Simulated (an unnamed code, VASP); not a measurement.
# Cross-check of H23C11 (amorphous polyisobutylene at 580 K) between VASP and the unnamed code

One calculation is typed for both programs; each brings its own data sets. How far apart do they land? Of the first pair: The structure shown is the start of the unnamed-code relaxation below; VASP solves that cell, so the two are compared at the walk's first step.

Main program and level: unnamed code; plane waves, with VASP 6.6.1 beside it; LDA.

## Step 1: Set-up

The cell holds 136 atoms: 44 C and 92 H. Cell: a = 9.823 Å, b = 10.586 Å, c = 10.225 Å, α = 94.5°, β = 85.7°, γ = 90.9°. As first built, before any earlier steps moved the atoms or strained the cell (in the runner's words): 2 polyisobutylene chains of 5 units placed at random, at 0.728 g/cm^3; overlaps pushed apart, then 20 ps at 800 K with MMFF94 bonds, angles, torsions, charges and radii (Halgren, J. Comput. Chem. 17, 490 (1996)) in harmonic and 12-6 forms; charges of ions scaled by 0.8. Snapshot after 30 ps at 580 K and fixed volume.

## Step 2: unnamed code: relaxation, LDA

The unnamed code runs on its default PAW (the set named soft_2) files.

The two programs are compared at the cell with which this relaxation starts, whose forces are those of its first step.

The input, input.yaml:

```yaml
crystal:
  lattice:
    - [9.81572, -0.07331, 0.37837]
    - [-0.07258, 10.57765, -0.40821]
    - [0.37459, -0.40821, 10.20996]
  atoms:
    - { symbol: C, position: [0.78473, 0.54948, 0.50297] }
    - { symbol: C, position: [0.86449, 0.49689, 0.60563] }
    - { symbol: C, position: [0.80077, 0.38607, 0.67636] }
    - { symbol: C, position: [0.9007, 0.35323, 0.77309] }
    - { symbol: C, position: [0.78589, 0.27508, 0.57536] }
    - { symbol: C, position: [0.66245, 0.42938, 0.73983] }
    - { symbol: C, position: [0.58116, 0.36121, 0.84859] }
    - { symbol: C, position: [0.57728, 0.21862, 0.81961] }
    - { symbol: C, position: [0.64413, 0.39222, 0.97853] }
    - { symbol: C, position: [0.43966, 0.42018, 0.85392] }
    - { symbol: C, position: [0.30867, 0.3685, 0.92246] }
    - { symbol: C, position: [0.20596, 0.47174, 0.91226] }
    - { symbol: C, position: [0.26089, 0.24986, 0.8438] }
    - { symbol: C, position: [0.33054, 0.34648, 0.06574] }
    - { symbol: C, position: [0.21469, 0.32625, 0.17133] }
    - { symbol: C, position: [0.14431, 0.44953, 0.21917] }
    - { symbol: C, position: [0.10859, 0.233, 0.12147] }
    - { symbol: C, position: [0.27268, 0.26472, 0.28645] }
    - { symbol: C, position: [0.35768, 0.33535, 0.38898] }
    - { symbol: C, position: [0.41826, 0.23389, 0.46302] }
    - { symbol: C, position: [0.27144, 0.41828, 0.48946] }
    - { symbol: C, position: [0.47275, 0.41455, 0.33181] }
    - { symbol: H, position: [0.76393, 0.47688, 0.42351] }
    - { symbol: H, position: [0.84095, 0.62722, 0.4571] }
    - { symbol: H, position: [0.68682, 0.58835, 0.54482] }
    - { symbol: H, position: [0.88563, 0.57293, 0.68248] }
    - { symbol: H, position: [0.96487, 0.46593, 0.56035] }
    - { symbol: H, position: [0.00042, 0.33345, 0.72039] }
    - { symbol: H, position: [0.87055, 0.26882, 0.82508] }
    - { symbol: H, position: [0.91476, 0.43311, 0.8471] }
[... 100 atom lines left out ...]
    - { symbol: H, position: [0.42044, 0.67262, 0.43746] }
    - { symbol: H, position: [0.42758, 0.83534, 0.40133] }
    - { symbol: H, position: [0.56538, 0.76755, 0.47156] }
    - { symbol: H, position: [0.4068, 0.73854, 0.80512] }
    - { symbol: H, position: [0.56051, 0.72609, 0.70218] }
    - { symbol: H, position: [0.42413, 0.61788, 0.67381] }
kpoints:
  mp_grid: { grid: [1, 1, 1] }
hamiltonian:
  xc: lda
scf:
  occupations: { method: fixed }
output:
  forces: true
  eigenvalues: true
  stress: true
relax:
  f_tol: 0.05
  max_steps: 70
```

Launch:

```bash
> dft run input.yaml --threads 4 --pin off --max-ram 8192MiB --backend cpu --events-out ev --progress --plain --runs-dir out
```

Numbers of over 12 decimals in the logs are rounded to 6 here.

The program printed:

```text
Warning: output.stress: scf.convergence.dr2_threshold = 1e-7 eV (the SCF's general default) is looser than the 1.08e-8 eV advised for a printed stress (1e-10 eV for each atom of the cell: 136, of which 108 are counted). What an SCF threshold leaves in a stress goes as its square root, and in the free energy as the threshold itself, and one threshold admits the most on a small cell: [figures from the program's tests c [...]
Engine: dft, x86_64-unknown-linux-gnu
Pseudopotentials: kind: paw
Pseudopotential: C, paw, valence charge 4, recommended cutoff 420 eV (normal), C.paw
Pseudopotential: H, paw, valence charge 1, recommended cutoff 420 eV (normal), H.paw
Functional definition: SPW92
  exchange = slater_x
  correlation = pw_c
Crystal: 136 atoms, lattice volume = 1056.905 Å³
Basis set: ecut = 420 eV, 20677 PW (Γ)
Bands: 270, of which v1, the nominal top of the filled ones, is band 134 counted from 1 (133 counted from 0)
Symmetry: 1 space group operations
Space group: P1 (ITA 1), of the structure as read, at distance tolerance 1.0e-4 Å
k-points: 1
Non-local potential: C, projectors of the file, l = 0: 2, l = 1: 2, l = 2: 1
Non-local potential: H, projectors of the file, l = 0: 2, l = 1: 1
PAW form: soft (Blöchl's): semilocal exchange-correlation on the pseudo side does not see the compensation charge
PAW frozen core: C, regenerated for the run's functional, and the local potential with it (the file was generated under x = pbe(κ = 0.804, μ = 0.219515), c = pbe(β = 0.066725))
PAW one-centre angular grid: C, 110 points (default); XC on 64 Gauss nodes
PAW one-centre angular grid: H, 110 points (default); XC on 64 Gauss nodes
Initial density: superposition of atomic densities (neutral atoms: chi_scale 0, normalization atom), corrected by the library's trained network
Initial wavefunctions: pseudopotential atomic-orbital guess
Functional: x = slater, c = lda
SCF iter   1: F=—  HF=-12145.769261 eV  |F-HF|=—  |Δ(HF+E_count)|=         —  Δρ=9.51e-3  dr2=6.40e-1  ethr=1.77e-3  ⟨swp⟩=4.0  Hψ=912  notcnv=0  defer=133
preconditioner: auto → Resta (q_TF=auto, 2.171 Å⁻¹)  ε∞=2.4  [insulator: Δε(μ)=4.994 eV  Ē_g=15.679 eV  n_scr=182 (ndim 8)  ℏωp=18.7 eV  f_vac=0.157  ε∞_Penn≈2.4]
SCF iter   2: F=—  HF=-12145.601046 eV  |F-HF|=—  |Δ(HF+E_count)|=   1.68e-1  Δρ=4.38e-3  dr2=1.27e-1  ethr=2.39e-4  ⟨swp⟩=2.0  Hψ=313  notcnv=0  defer=134
SCF iter   3: F=—  HF=-12145.568307 eV  |F-HF|=—  |Δ(HF+E_count)|=   3.27e-2  Δρ=9.77e-4  dr2=8.73e-3  ethr=4.76e-5  ⟨swp⟩=2.0  Hψ=239  notcnv=0  defer=134
SCF iter   4: F=—  HF=-12145.568307 eV  |F-HF|=—  |Δ(HF+E_count)|=   4.68e-7  Δρ=2.32e-4  dr2=5.45e-4  ethr=3.26e-6  ⟨swp⟩=2.0  Hψ=406  notcnv=0  defer=134
SCF iter   5: F=—  HF=-12145.568699 eV  |F-HF|=—  |Δ(HF+E_count)|=   3.92e-4  Δρ=6.84e-5  dr2=8.20e-5  ethr=2.03e-7  ⟨swp⟩=2.0  Hψ=234  notcnv=0  defer=134
SCF iter   6: F=-12145.568763 eV  HF=-12145.568751 eV  |F-HF|=1.21e-5  |Δ(HF+E_count)|=   5.23e-5  Δρ=1.90e-5  dr2=9.12e-6  ethr=2.33e-8  ⟨swp⟩=16.0  Hψ=1987  notcnv=0
SCF 1 converged in 6 iterations: F = -12145.568763 eV  dr2 = 9.12e-6
  greatest PAW one-centre occupation: 0.657 electrons in one spin orbital (limit 2), on the C atom at site 80 (counted from 0), in its partial waves of l = 0
relax step   1: F+E_penalty+E_count = -12145.56876334 eV  Δ(F+E_penalty+E_count) = +0.000e0 eV  max|allowed force component| = 3.494e-1 eV/Å  Δτ_max = 0.0000 Å  (6 SCF iters, dr2 threshold 6.25e-5 eV, accepted)
Initial density: handed on by an earlier stage of this run
Initial wavefunctions: those handed on with the density
iter 1 solved again at ethr=8.16e-5 eV; its pass at ethr=3.10e-3 eV (dr2=2.19e-1 eV) is discarded
SCF iter   1: F=—  HF=-12145.700440 eV  |F-HF|=—  |Δ(HF+E_count)|=         —  Δρ=6.31e-3  dr2=2.25e-1  ethr=8.16e-5  ⟨swp⟩=1.0  Hψ=749  notcnv=0  defer=132
preconditioner: auto → Resta (q_TF=auto, 2.171 Å⁻¹)  ε∞=2.4  [insulator: Δε(μ)=5.051 eV  Ē_g=15.635 eV  n_scr=182 (ndim 8)  ℏωp=18.7 eV  f_vac=0.149  ε∞_Penn≈2.4]
[...]
- { symbol: H, position: [0.917586, 0.433331, 0.845338] }
    - { symbol: H, position: [0.887858, 0.250576, 0.522483] }
    - { symbol: H, position: [0.745907, 0.190317, 0.617322] }
    - { symbol: H, position: [0.718688, 0.298666, 0.498577] }
    - { symbol: H, position: [0.595912, 0.433430, 0.656829] }
    - { symbol: H, position: [0.673339, 0.529149, 0.778944] }
    - { symbol: H, position: [0.529806, 0.188913, 0.726718] }
    - { symbol: H, position: [0.519433, 0.172533, 0.899064] }
    - { symbol: H, position: [0.681336, 0.178311, 0.810791] }
    - { symbol: H, position: [0.588599, 0.347009, 0.058809] }
    - { symbol: H, position: [0.751140, 0.358235, 0.973466] }
    - { symbol: H, position: [0.646956, 0.495003, 0.00276947] }
    - { symbol: H, position: [0.412647, 0.425163, 0.750970] }
    - { symbol: H, position: [0.450643, 0.519257, 0.893066] }
    - { symbol: H, position: [0.099075, 0.441298, 0.948604] }
    - { symbol: H, position: [0.198697, 0.492837, 0.810394] }
    - { symbol: H, position: [0.229737, 0.558683, 0.971615] }
    - { symbol: H, position: [0.150138, 0.227002, 0.871248] }
    - { symbol: H, position: [0.317735, 0.164270, 0.859156] }
    - { symbol: H, position: [0.267871, 0.263165, 0.738796] }
    - { symbol: H, position: [0.397172, 0.262669, 0.063657] }
    - { symbol: H, position: [0.390506, 0.426934, 0.104313] }
    - { symbol: H, position: [0.069089, 0.434200, 0.306659] }
    - { symbol: H, position: [0.213297, 0.524050, 0.248828] }
[...]
- { symbol: C, position: [0.735561, 0.999905, 0.399127] }
    - { symbol: C, position: [0.813142, 0.948000, 0.274361] }
    - { symbol: C, position: [0.750151, 0.977683, 0.148573] }
    - { symbol: C, position: [0.722510, 0.118902, 0.151699] }
    - { symbol: C, position: [0.613815, 0.909217, 0.137855] }
    - { symbol: C, position: [0.847177, 0.949596, 0.025616] }
    - { symbol: C, position: [0.912943, 0.821458, 0.982928] }
    - { symbol: C, position: [0.022514, 0.790824, 0.072926] }
    - { symbol: C, position: [0.812921, 0.710235, 0.981518] }
    - { symbol: C, position: [0.991736, 0.829605, 0.847298] }
    - { symbol: C, position: [0.929580, 0.880042, 0.728045] }
    - { symbol: C, position: [0.937845, 0.023527, 0.732066] }
    - { symbol: C, position: [0.780976, 0.839606, 0.721993] }
    - { symbol: C, position: [0.996079, 0.820064, 0.596784] }
    - { symbol: C, position: [0.142083, 0.841376, 0.538044] }
    - { symbol: C, position: [0.146396, 0.763131, 0.406469] }
    - { symbol: C, position: [0.169134, 0.978130, 0.508837] }
    - { symbol: C, position: [0.241284, 0.790126, 0.628458] }
    - { symbol: C, position: [0.396490, 0.805807, 0.610735] }
    - { symbol: C, position: [0.440669, 0.940192, 0.651907] }
    - { symbol: C, position: [0.458135, 0.767535, 0.473210] }
    - { symbol: C, position: [0.451981, 0.717805, 0.703844] }
[...]
- { symbol: H, position: [0.409286, 0.00939583, 0.585400] }
    - { symbol: H, position: [0.552689, 0.947016, 0.653029] }
    - { symbol: H, position: [0.423970, 0.671771, 0.438311] }
    - { symbol: H, position: [0.432384, 0.834114, 0.401246] }
    - { symbol: H, position: [0.570609, 0.766150, 0.472606] }
    - { symbol: H, position: [0.408213, 0.739564, 0.805662] }
    - { symbol: H, position: [0.563908, 0.725620, 0.703655] }
    - { symbol: H, position: [0.425842, 0.618160, 0.675213] }
```

It took 11 s on 4 threads of Intel Xeon 6975P-C (Granite Rapids), shared host; peak memory 1.2 GiB.

## Step 3: VASP: single point, LDA, start cell, pair 1

The same cell, functional (in two slightly different forms) and mesh now go to VASP, with its own data sets.

Lines of VASP's logs that name or quote its potential files are left out.

The input, INCAR:

```
SYSTEM = H23C11
PREC = Accurate
ENCUT = 520
EDIFF = 1E-06
NELM = 120
ISMEAR = 0
SIGMA = 0.01
LREAL = Auto
ALGO = Normal
GGA = CA
NBANDS = 229
LORBIT = 11
LWAVE = .FALSE.
LCHARG = .FALSE.
ISIF = 2
LASPH = .TRUE.
GGA_COMPAT = .FALSE.
EFERMI = MIDGAP
```

The input, POSCAR:

```
H23C11
1.0
    9.8157200000     -0.0733100000      0.3783700000
   -0.0725800000     10.5776500000     -0.4082100000
    0.3745900000     -0.4082100000     10.2099600000
C H
44 92
Direct
    0.7847284351      0.5494835963      0.5029683761
    0.8644910319      0.4968872303      0.6056279226
    0.8007729623      0.3860688894      0.6763600167
    0.9007027906      0.3532270919      0.7730874476
    0.7858863061      0.2750783287      0.5753630693
    0.6624508464      0.4293836509      0.7398292621
    0.5811640524      0.3612056905      0.8485883130
    0.5772830360      0.2186208534      0.8196130677
    0.6441319105      0.3922202451      0.9785335139
    0.4396649037      0.4201792999      0.8539176826
    0.3086684631      0.3685018984      0.9224556486
    0.2059569000      0.4717392295      0.9122602595
    0.2608932823      0.2498640461      0.8438018181
    0.3305435912      0.3464821159      0.0657367596
    0.2146864142      0.3262517020      0.1713276358
    0.1443122371      0.4495276521      0.2191681712
    0.1085920003      0.2329956959      0.1214718978
    0.2726759148      0.2647207531      0.2864545280
    0.3576846283      0.3353492324      0.3889785834
    0.4182609907      0.2338867499      0.4630201783
    0.2714434428      0.4182782449      0.4894572855
    0.4727514867      0.4145537903      0.3318083541
    0.7358774033      0.9985082380      0.3991168540
    0.8132406745      0.9472381498      0.2744541811
    0.7513948255      0.9773565225      0.1485766297
    0.7243864897      0.1186893780      0.1520049123
    0.6163999070      0.9091124873      0.1371485859
    0.8477838067      0.9494761633      0.0259070266
    0.9130136619      0.8213943131      0.9832892972
    0.0215658984      0.7909378320      0.0732038954
[... 100 atom lines left out ...]
    0.4204428207      0.6726162876      0.4374635890
    0.4275787446      0.8353438331      0.4013348472
    0.5653754636      0.7675469317      0.4715590677
    0.4067977217      0.7385365345      0.8051214642
    0.5605060478      0.7260901193      0.7021789091
    0.4241303111      0.6178827961      0.6738075125
```

The input, KPOINTS:

```
Automatic mesh
0
Gamma
1 1 1
0 0 0
```

The projector-augmented-wave data sets are C and H (LDA family, release 64).

Launch:

```bash
> export OMP_NUM_THREADS=3
> mpirun -np 1 vasp_gam
```

The program printed:

```text
[banner, memory and clock lines left out]
running    1 mpi-ranks, on    1 nodes
[...]
Offloading initialized ...    1 GPUs detected
[...]
LDA part: xc-table for (Slater(with rela. corr.)+CA(PZ))
 , standard interpolation
 POSCAR, INCAR and KPOINTS ok, starting setup
[...]
entering main loop
       N       E                     dE             d eps       ncg     rms          rms(c)
DAV:   1     0.146979163850E+04    0.14698E+04   -0.13480E+05   458   0.108E+03
DAV:   2    -0.682470971645E+03   -0.21523E+04   -0.20308E+04   567   0.254E+02
DAV:   3    -0.864728846037E+03   -0.18226E+03   -0.18064E+03   596   0.730E+01
DAV:   4    -0.869248154650E+03   -0.45193E+01   -0.45072E+01   588   0.132E+01
[...]
DAV:  17    -0.783266219505E+03   -0.10826E-05   -0.23027E-05   612   0.152E-02    0.676E-03
DAV:  18    -0.783266221031E+03   -0.15261E-05   -0.15577E-05   572   0.889E-03    0.401E-03
DAV:  19    -0.783266220759E+03    0.27244E-06   -0.18554E-06   468   0.332E-03
   1 F= -.78326622E+03 E0= -.78326622E+03  d E =0.000000E+00
```

Parts of OUTCAR (step 3):

```text
  FREE ENERGIE OF THE ION-ELECTRON SYSTEM (eV)
  ---------------------------------------------------
  free  energy   TOTEN  =      -783.2662207588 eV

  energy  without entropy=     -783.2662207588  energy(sigma->0) =     -783.26622076
```

The run ends at a pressure of 1.35 GPa, with forces up to 0.40 eV/Å.

(Continued in part 2 of 2.)

[Lines on the potential files, build, host, timing and source positions are cut from VASP's logs without a mark.]

[Logs are printed without paths, hosts, clocks, repeated set-up lines and the standing remarks that a program may print on its own settings, such as how far it seeks lower states.]

[Hosts, paths, dates, database ids (printed as entryN), source tags and the programs' standing remarks are cut or masked in the printed files.]

[VASP runs that did not converge can be left out without a line of their own.]

[The MMFF94 radii named for the starting cell were scaled by 0.96; in molecules described by MMFF94, hydrogen bound to N, O or S took a small fixed 12-6 site in their place.]
